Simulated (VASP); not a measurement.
# Ga16NO23 (a cell with a defect) in VASP: further runs

The runs below take Ga16NO23 (a cell with a defect) through single point, with r2SCAN, HSE06.

Everything below comes from runs of VASP 6.6.1. Logs are shortened: lines on timing, memory, paths and dates and some standing lists are left out, and cuts for length are marked.

## (1) The cell of the first run

The cell holds a defect, 40 atoms: a = 5.399 Å, b = 10.798 Å, c = 10.798 Å, α = 55.86°, β = 55.86°, γ = 55.86°.

## (2) Single point, r2SCAN

Input file POSCAR:

```
Ga16NO23
1.0
    2.5289754451      1.4601046709      4.5413080054
   -5.0579508901      2.9202093417      9.0826160107
    0.0000000000     -5.8404185822      9.0826160433
Ga O N
16 23 1
Direct
    0.8407728483      0.4332772805      0.4244022650
    0.6272755539      0.3299588601      0.3240477743
    0.1426428172      0.0740747540      0.0706648063
    0.3520388396      0.1790487550      0.1778939462
    0.8585043039      0.4285794132      0.9241169629
    0.6452314010      0.3212379743      0.8220648088
    0.1410322869      0.0724011205      0.5709754942
    0.3544780028      0.1759056209      0.6774619965
    0.8553273502      0.9300128002      0.4263936909
    0.6455298718      0.8222746396      0.3210899183
    0.1527837853      0.5717775842      0.0716899215
    0.3639870946      0.6766793316      0.1836825013
    0.8574670626      0.9260051098      0.9277737645
    0.6454288515      0.8207247064      0.8220236994
    0.1460613511      0.5689021384      0.5638144863
    0.3538212415      0.6759609044      0.6758511744
    0.7495035560      0.2221137619      0.0252908884
    0.4464762642      0.0268952483      0.3737070277
    0.0668544351      0.3743565068      0.2175632487
    0.2360375620      0.2747804246      0.4750766377
    0.9393704522      0.1294789624      0.2763130429
    0.5595891345      0.4730867768      0.1179435511
    0.7485218581      0.2150609244      0.5311570159
    0.4462122605      0.0260501981      0.8749484330
    0.0527140153      0.3721318240      0.7259134598
    0.2507098041      0.2755229601      0.9717038507
    0.9461097302      0.1228001692      0.7786005366
    0.5558256386      0.4728085918      0.6281081246
    0.7568707664      0.7247628421      0.0224697547
    0.0506610919      0.8791115648      0.2216903440
    0.2487953974      0.7797229116      0.4715202384
    0.9520239851      0.6281087207      0.2727378663
    0.5513064531      0.9737394449      0.1245500642
    0.7452043467      0.7258993105      0.5251571301
    0.4454573205      0.5276899677      0.8730967665
    0.0544183593      0.8738680850      0.7221779703
    0.2519041642      0.7778680261      0.9727196473
    0.9459131807      0.6258572473      0.7727571254
    0.5510806700      0.9717558279      0.6251996578
    0.4568637939      0.5208726042      0.3744239778
```

Input file INCAR.step1:

```
PREC = Accurate ; ENCUT = 520
ISMEAR = -1 ; SIGMA = 0.01
LREAL = Auto ; LASPH = True
NELM = 80 ; NBANDS = 202
NELECT = 352.0 ; GGA = PE
ALGO = Normal ; EDIFF = 1E-4
LWAVE = True ; LCHARG = False
```

Input file INCAR.step2:

```
PREC = Accurate ; ENCUT = 520
EDIFF = 1E-6 ; ISMEAR = -1
SIGMA = 0.01 ; LREAL = Auto
LASPH = True ; NELM = 80
ALGO = Normal ; ISIF = 2
LWAVE = False ; LCHARG = False
METAGGA = R2SCAN ; LMIXTAU = True
NBANDS = 202 ; NELECT = 352.0
ISTART = 1
```

Input file KPOINTS:

```
Automatic mesh
0
Gamma
  1 1 1
  0.25 0.25 0.25
```

Potentials or basis: VASP PAW PBE potentials, release 64 (Ga_d, O, N).

Started as:

```sh
$ cat potpaw_PBE.64/Ga_d/POTCAR potpaw_PBE.64/O/POTCAR potpaw_PBE.64/N/POTCAR > POTCAR
$ cp INCAR.step1 INCAR
$ mpirun -np 1 vasp_std > vasp.out
$ cp INCAR.step2 INCAR
$ mpirun -np 1 vasp_std > vasp.out
```

OUTCAR:

```text
PREC = Accurate
   ENCUT = 520
   EDIFF = 1E-6
   ISMEAR = -1
   LREAL = Auto
   LASPH = True
   NELM = 80
   ISIF = 2
   METAGGA = R2SCAN
   NELECT = 352.0
   ISTART = 1

 ion  position               nearest neighbor table
   1  0.841  0.433  0.424-  28 1.98  32 1.98  20 1.99  40 1.99  19 2.13  23 2.18   2 2.82  15 2.91

   2  0.627  0.330  0.324-  22 1.97  20 1.98  40 1.99  21 1.99  23 2.14  19 2.19   1 2.82  12 2.90

   3  0.143  0.074  0.071-  30 1.94  17 1.94  24 1.95  26 2.08  33 2.11  21 2.12   4 2.88
   4  0.352  0.179  0.178-  19 1.91  18 1.95  17 1.96  21 2.10  33 2.11  26 2.11   3 2.88
   5  0.859  0.429  0.924-  22 1.92  38 1.95  26 1.95  25 2.07  35 2.11  17 2.13   6 2.87
   6  0.645  0.321  0.822-  28 1.92  26 1.95  27 1.95  17 2.09  25 2.09  35 2.11   5 2.87
   7  0.141  0.072  0.571-  23 1.91  36 1.95  18 1.95  20 2.06  39 2.11  27 2.12   8 2.88
   8  0.354  0.176  0.677-  23 1.92  24 1.96  25 1.96  27 2.10  39 2.10  20 2.12   7 2.88
   9  0.855  0.930  0.426-  31 1.95  39 1.95  21 1.96  30 2.10  18 2.11  34 2.11  10 2.89
  10  0.646  0.822  0.321-  32 1.94  31 1.95  33 1.95  34 2.09  18 2.10  30 2.11   9 2.89
  11  0.153  0.572  0.072-  19 1.94  35 1.95  29 1.98  22 2.05  32 2.09  37 2.10
  12  0.364  0.677  0.184-  40 1.91  29 1.97  30 1.97  32 2.12  22 2.18  37 2.18   2 2.90
  13  0.857  0.926  0.928-  27 1.94  37 1.95  33 1.96  29 2.07  36 2.11  24 2.11  14 2.88
  14  0.645  0.821  0.822-  37 1.94  38 1.95  39 1.96  29 2.09  36 2.10  24 2.11  13 2.88
  15  0.146  0.569  0.564-  40 1.91  34 1.96  25 1.97  38 2.17  31 2.18  28 2.19   1 2.91
  16  0.354  0.676  0.676-  35 1.95  34 1.96  36 1.96  28 2.05  38 2.09  31 2.09
  17  0.750  0.222  0.025-   3 1.94   4 1.96   6 2.09   5 2.13
  18  0.446  0.027  0.374-   4 1.95   7 1.95  10 2.10   9 2.11
  19  0.067  0.374  0.218-   4 1.91  11 1.94   1 2.13   2 2.19
  20  0.236  0.275  0.475-   2 1.98   1 1.99   7 2.06   8 2.12
  21  0.939  0.129  0.276-   9 1.96   2 1.99   4 2.10   3 2.12
  22  0.560  0.473  0.118-   5 1.92   2 1.97  11 2.05  12 2.18
[... 16 lines left out ...]
  39  0.551  0.972  0.625-   9 1.95  14 1.96   8 2.10   7 2.11
  40  0.457  0.521  0.374-  15 1.91  12 1.91   2 1.99   1 1.99

  LATTYP: Found a base centered monoclinic cell.
 ALAT       =    14.7964817519
 B/A-ratio  =     0.6836693986
 C/A-ratio  =     0.3648959281
 COS(beta)  =    -0.0893300005

  Lattice vectors:

 A1 = (   7.5869263352,  -1.4601046708,  -4.5413080053)
 A2 = (   2.5289754451,   7.3005232531,  -4.5413080379)
 A3 = (   2.5289754451,   1.4601046709,   4.5413080054)

Analysis of symmetry for initial positions (statically):
=====================================================================
 Subroutine PRICEL returns:
 Original cell was already a primitive cell.

 Routine SETGRP: Setting up the symmetry group for a
 base centered monoclinic supercell.

 Subroutine GETGRP returns: Found  1 space group operations
 (whereof  1 operations were pure point group operations)
 out of a pool of  4 trial point group operations.

The static configuration has the point symmetry C_1 .

Analysis of symmetry for dynamics (positions and initial velocities):
=====================================================================
 Subroutine PRICEL returns:
 Original cell was already a primitive cell.

 Routine SETGRP: Setting up the symmetry group for a
 base centered monoclinic supercell.

 Subroutine GETGRP returns: Found  1 space group operations
 (whereof  1 operations were pure point group operations)
 out of a pool of  4 trial point group operations.

The dynamic configuration has the point symmetry C_1 .

 Subroutine INISYM returns: Found  1 space group operations
 (whereof  1 operations are pure point group operations),
 and found     1 'primitive' translations

----------------------------------------------------------------------------------------

                                     Primitive cell

  volume of cell :     402.4582

  direct lattice vectors                    reciprocal lattice vectors
     2.528975445  1.460104671  4.541308005     0.197708523  0.114147069  0.073400291
    -5.057950890  2.920209342  9.082616011    -0.098854262  0.057073535  0.036700146
     0.000000000 -5.840418582  9.082616043     0.000000000 -0.114147069  0.036700146

  length of vectors
     5.399175942 10.798351884 10.798351884     0.239803704  0.119901852  0.119901852

  position of ions in fractional coordinates (direct lattice)
     0.840772848  0.433277281  0.424402265
     0.627275554  0.329958860  0.324047774
     0.142642817  0.074074754  0.070664806
     0.352038840  0.179048755  0.177893946
     0.858504304  0.428579413  0.924116963
     0.645231401  0.321237974  0.822064809
[... 32 lines left out ...]
     0.551080670  0.971755828  0.625199658
     0.456863794  0.520872604  0.374423978

  ion indices of the primitive-cell ions
   primitive index   ion index
                 1           1
                 2           2
                 3           3
                 4           4
                 5           5
                 6           6
[... 32 lines left out ...]
                39          39
                40          40

----------------------------------------------------------------------------------------

 KPOINTS: Automatic mesh

Automatic generation of k-mesh.
 Grid dimensions read from file:
 generate k-points for:    1    1    1

 Generating k-lattice:

  Cartesian coordinates                     Fractional coordinates (reciprocal lattice)
     0.197708523  0.114147069  0.073400291     1.000000000  0.000000000  0.000000000
    -0.098854262  0.057073535  0.036700146     0.000000000  1.000000000  0.000000000
     0.000000000 -0.114147069  0.036700146     0.000000000  0.000000000  1.000000000

  Length of vectors
     0.239803704  0.119901852  0.119901852

  Shift w.r.t. Gamma in fractional coordinates (k-lattice)
     0.250000000  0.250000000  0.250000000

 Subroutine IBZKPT returns following result:
 ===========================================

 Found      1 irreducible k-points:

 Following reciprocal coordinates:
            Coordinates               Weight
  0.250000  0.250000  0.250000      2.000000
   k-points           NKPTS =      1   k-points in BZ     NKDIM =      1   number of bands    NBANDS=    202
   number of dos      NEDOS =    301   number of ions     NIONS =     40
   total plane-waves  NPLWV = 256000
   dimension x,y,z NGX =    40 NGY =   80 NGZ =   80
   dimension x,y,z NGXF=    80 NGYF=  160 NGZF=  160
   ions per type =              16  23   1
   NGX,Y,Z   is equivalent  to a cutoff of  12.32, 12.32, 12.32 a.u.
   NGXF,Y,Z  is equivalent  to a cutoff of  24.63, 24.63, 24.63 a.u.
 SYSTEM =  unknown system
   PREC   = accura    normal or accurate (medium, high low for compatibility)
   ISTART =      1    job   : 0-new  1-cont  2-samecut
   ICHARG =      0    charge: 1-file 2-atom 10-const
   ISPIN  =      1    spin polarized calculation?
   LNONCOLLINEAR =      F non collinear calculations
   LSORBIT =      F    spin-orbit coupling
   LASPH  =      T    aspherical Exc in radial PAW
   ENCUT  =  520.0 eV  38.22 Ry    6.18 a.u.  10.04 20.08 20.08*2*pi/ulx,y,z
   NELM   =     80;   NELMIN=  2; NELMDL=  0     # of ELM steps
   EDIFF  = 0.1E-05   stopping-criterion for ELM
   LREAL  =      T    real-space projection
   EDIFFG = 0.1E-04   stopping-criterion for IOM
   NSW    =      0    number of steps for IOM
   IBRION =     -1    ionic relax: 0-MD 1-quasi-New 2-CG
   NFREE  =      0    steps in history (QN), initial steepest desc. (CG)
   ISIF   =      2    stress and relaxation
   ISYM   =      2    0-nonsym 1-usesym 2-fastsym
   POTIM  = 0.5000    time-step for ionic-motion
   TEBEG  =    0.0;   TEEND  =   0.0 temperature during run
   PSTRESS=    0.0 pullay stress
   NELECT =     352.0000    total number of electrons
   NUPDOWN=      -1.0000    fix difference up-down
   EMIN   =  10.00;   EMAX   =-10.00  energy-range for DOS
   EFERMI =   0.00;   METHOD = LEGACY
   ISMEAR =    -1;   SIGMA  =   0.01  broadening in eV -4-tet -1-fermi 0-gaus
   EFERMI_NEDOS =   21; number of points for ismear=-14 and -15
   IALGO  =     38    algorithm
   IMIX   =      4    mixing-type and parameters
     AMIX     =   0.40;   BMIX     =  1.00
     AMIX_MAG =   1.60;   BMIX_MAG =  1.00
  volume/ion in A,a.u.               =      10.06        67.90
  Fermi-wavevector in a.u.,A,eV,Ry     =   1.565605  2.958564 33.349487  2.451118
  Thomas-Fermi vector in A             =   2.668056
   LORBIT       =      0    0 simple, 1 ext, 2 COOP (PROOUT), +10 PAW based schemes
   METAGGA = R2SCAN    functional components
   LHFCALC =     F    Hartree Fock is set to
   AEXX    =    0.0000 exact exchange contribution
   IVDW    =     0    specifies the selected vdW correction
   LEPSILON=     F    determine dielectric tensor
   LRPA    =     F    only Hartree local field effects (RPA)
 non-spin polarized calculation
  energy-cutoff  :      520.00
  volume of cell :      402.46
 maximum number of plane-waves:     10836
 NGX is ok and might be reduce to    40
   NGX = 21   NGY = 41   NGZ = 41

 number of electron     352.0000023 magnetization

 Free energy of the ion-electron system (eV)
  ---------------------------------------------------
  ext. energy  EPLUGINS =         0.00000000
  ---------------------------------------------------
  free energy    TOTEN  =      -402.19420745 eV

  energy without entropy =     -402.19420745  energy(sigma->0) =     -402.19420745

 E-fermi :   4.8870     XC(G=0): -12.9308

 val. band max:        4.5530605714   @ k =   0.2500   0.2500   0.2500
 cond. band min:       7.9720642923   @ k =   0.2500   0.2500   0.2500
 fundamental gap:      3.4190037209
 Fermi energy:         4.8869708363

 k-point     1 :       0.2500    0.2500    0.2500
  band No.  band energies     occupation
      1     -15.7259      2.00000
      2     -15.0043      2.00000
      3     -14.9867      2.00000
      4     -14.9216      2.00000
      5     -14.9013      2.00000
      6     -14.7985      2.00000
[... 180 lines left out ...]
    187      11.2368      0.00000
    188      11.2634      0.00000
 [bands above 188 left out]

------------------------ aborting loop because EDIFF is reached ----------------------------------------

  FORCE on cell =-STRESS in cart. coord.  units (eV):
  Direction    XX          YY          ZZ          XY          YZ          ZX
  --------------------------------------------------------------------------------------
  -------------------------------------------------------------------------------------
  Total       -7.2416738     -3.6083297     -3.6293701     -0.2759357      0.1523506     -0.2385715
  in kB      -28.8289446    -14.3646812    -14.4484427     -1.0984939      0.6065046     -0.9497480
  external PRESSURE =     -19.2140228 kB  Pullay stress =       0.0000000 kB

 VOLUME and BASIS-vectors are now :
 -----------------------------------------------------------------------------
  energy-cutoff  :      520.00
  volume of cell :      402.46
      direct lattice vectors                 reciprocal lattice vectors
     2.528975445  1.460104671  4.541308005     0.197708523  0.114147069  0.073400291
    -5.057950890  2.920209342  9.082616011    -0.098854262  0.057073535  0.036700146
     0.000000000 -5.840418582  9.082616043     0.000000000 -0.114147069  0.036700146

 POSITION                                       TOTAL-FORCE (eV/Angst)
 -----------------------------------------------------------------------------------
     -0.06520      0.01419     11.60818        -0.022998      0.027460     -0.073064
     -0.08255     -0.01314      8.78874        -0.005310      0.008691      0.062034
     -0.01393      0.01188      1.96240         0.006487     -0.002354      0.084735
     -0.01532     -0.00210      4.84069         0.006004     -0.003190     -0.073065
      0.00340     -2.89218     16.18475        -0.012015      0.006213     -0.080571
      0.00697     -2.92102     13.31437        -0.002374      0.007128      0.090408
[... 32 lines left out ...]
     -3.52142     -0.00906     17.00716        -0.012860      0.002175      0.008743
     -1.47915      0.00133     10.20639         0.000291      0.007651      0.013040
 -----------------------------------------------------------------------------------
    total drift:                                0.007306     -0.009320      0.069719

  FREE ENERGIE OF THE ION-ELECTRON SYSTEM (eV)
  ---------------------------------------------------
  free  energy   TOTEN  =      -402.1942074515 eV

  energy  without entropy=     -402.1942074515  energy(sigma->0) =     -402.19420745
```

Run time: 9.6 min. Hardware: 1 thread of Intel Xeon Platinum 8559C (Emerald Rapids), shared host; peak memory 0.65 GiB.

Results:

```
Free energy   : -402.1942 eV
Largest force : 0.101 eV/Å
```

Forces in eV/Å, atoms in the order of the input:
```
Ga  -0.023  0.027 -0.073
Ga  -0.005  0.009  0.062
Ga   0.006 -0.002  0.085
Ga   0.006 -0.003 -0.073
Ga  -0.012  0.006 -0.081
Ga  -0.002  0.007  0.090
Ga   0.002  0.010  0.087
Ga  -0.008  0.005 -0.067
Ga   0.023 -0.020 -0.097
Ga   0.011 -0.014  0.085
Ga   0.008 -0.004  0.096
Ga  -0.007 -0.031 -0.066
Ga  -0.008 -0.013 -0.084
Ga  -0.008  0.004  0.086
Ga  -0.007 -0.003  0.038
Ga   0.005  0.014 -0.086
O    0.001  0.006 -0.010
O    0.006  0.001  0.000
O    0.035  0.028  0.003
O    0.026 -0.017 -0.006
O    0.016  0.002 -0.004
O   -0.003  0.010 -0.047
O    0.026 -0.030 -0.012
O    0.002  0.002  0.000
O   -0.012 -0.033 -0.006
O    0.006 -0.008 -0.010
O    0.006  0.004  0.010
O   -0.003 -0.011  0.030
O   -0.017  0.023  0.008
O   -0.016 -0.004  0.011
O   -0.020  0.006  0.029
O   -0.010  0.013 -0.011
O   -0.010  0.001 -0.003
O   -0.009  0.002 -0.012
O    0.012  0.001  0.004
O   -0.014 -0.009 -0.003
O   -0.002  0.019 -0.024
O    0.008 -0.011  0.026
O   -0.013  0.002  0.009
N    0.000  0.008  0.013
```

Caveat: the k points lie up to 1.17 Å⁻¹ apart; the cell carries a net charge on a neutralising background, which shifts energy and pressure; the cell is charged against a uniform background, so pressure and absolute levels hang on convention; the PAW data sets were made with another functional, which shifts forces and pressure a little.

(Part 1 of 2 ends here.)
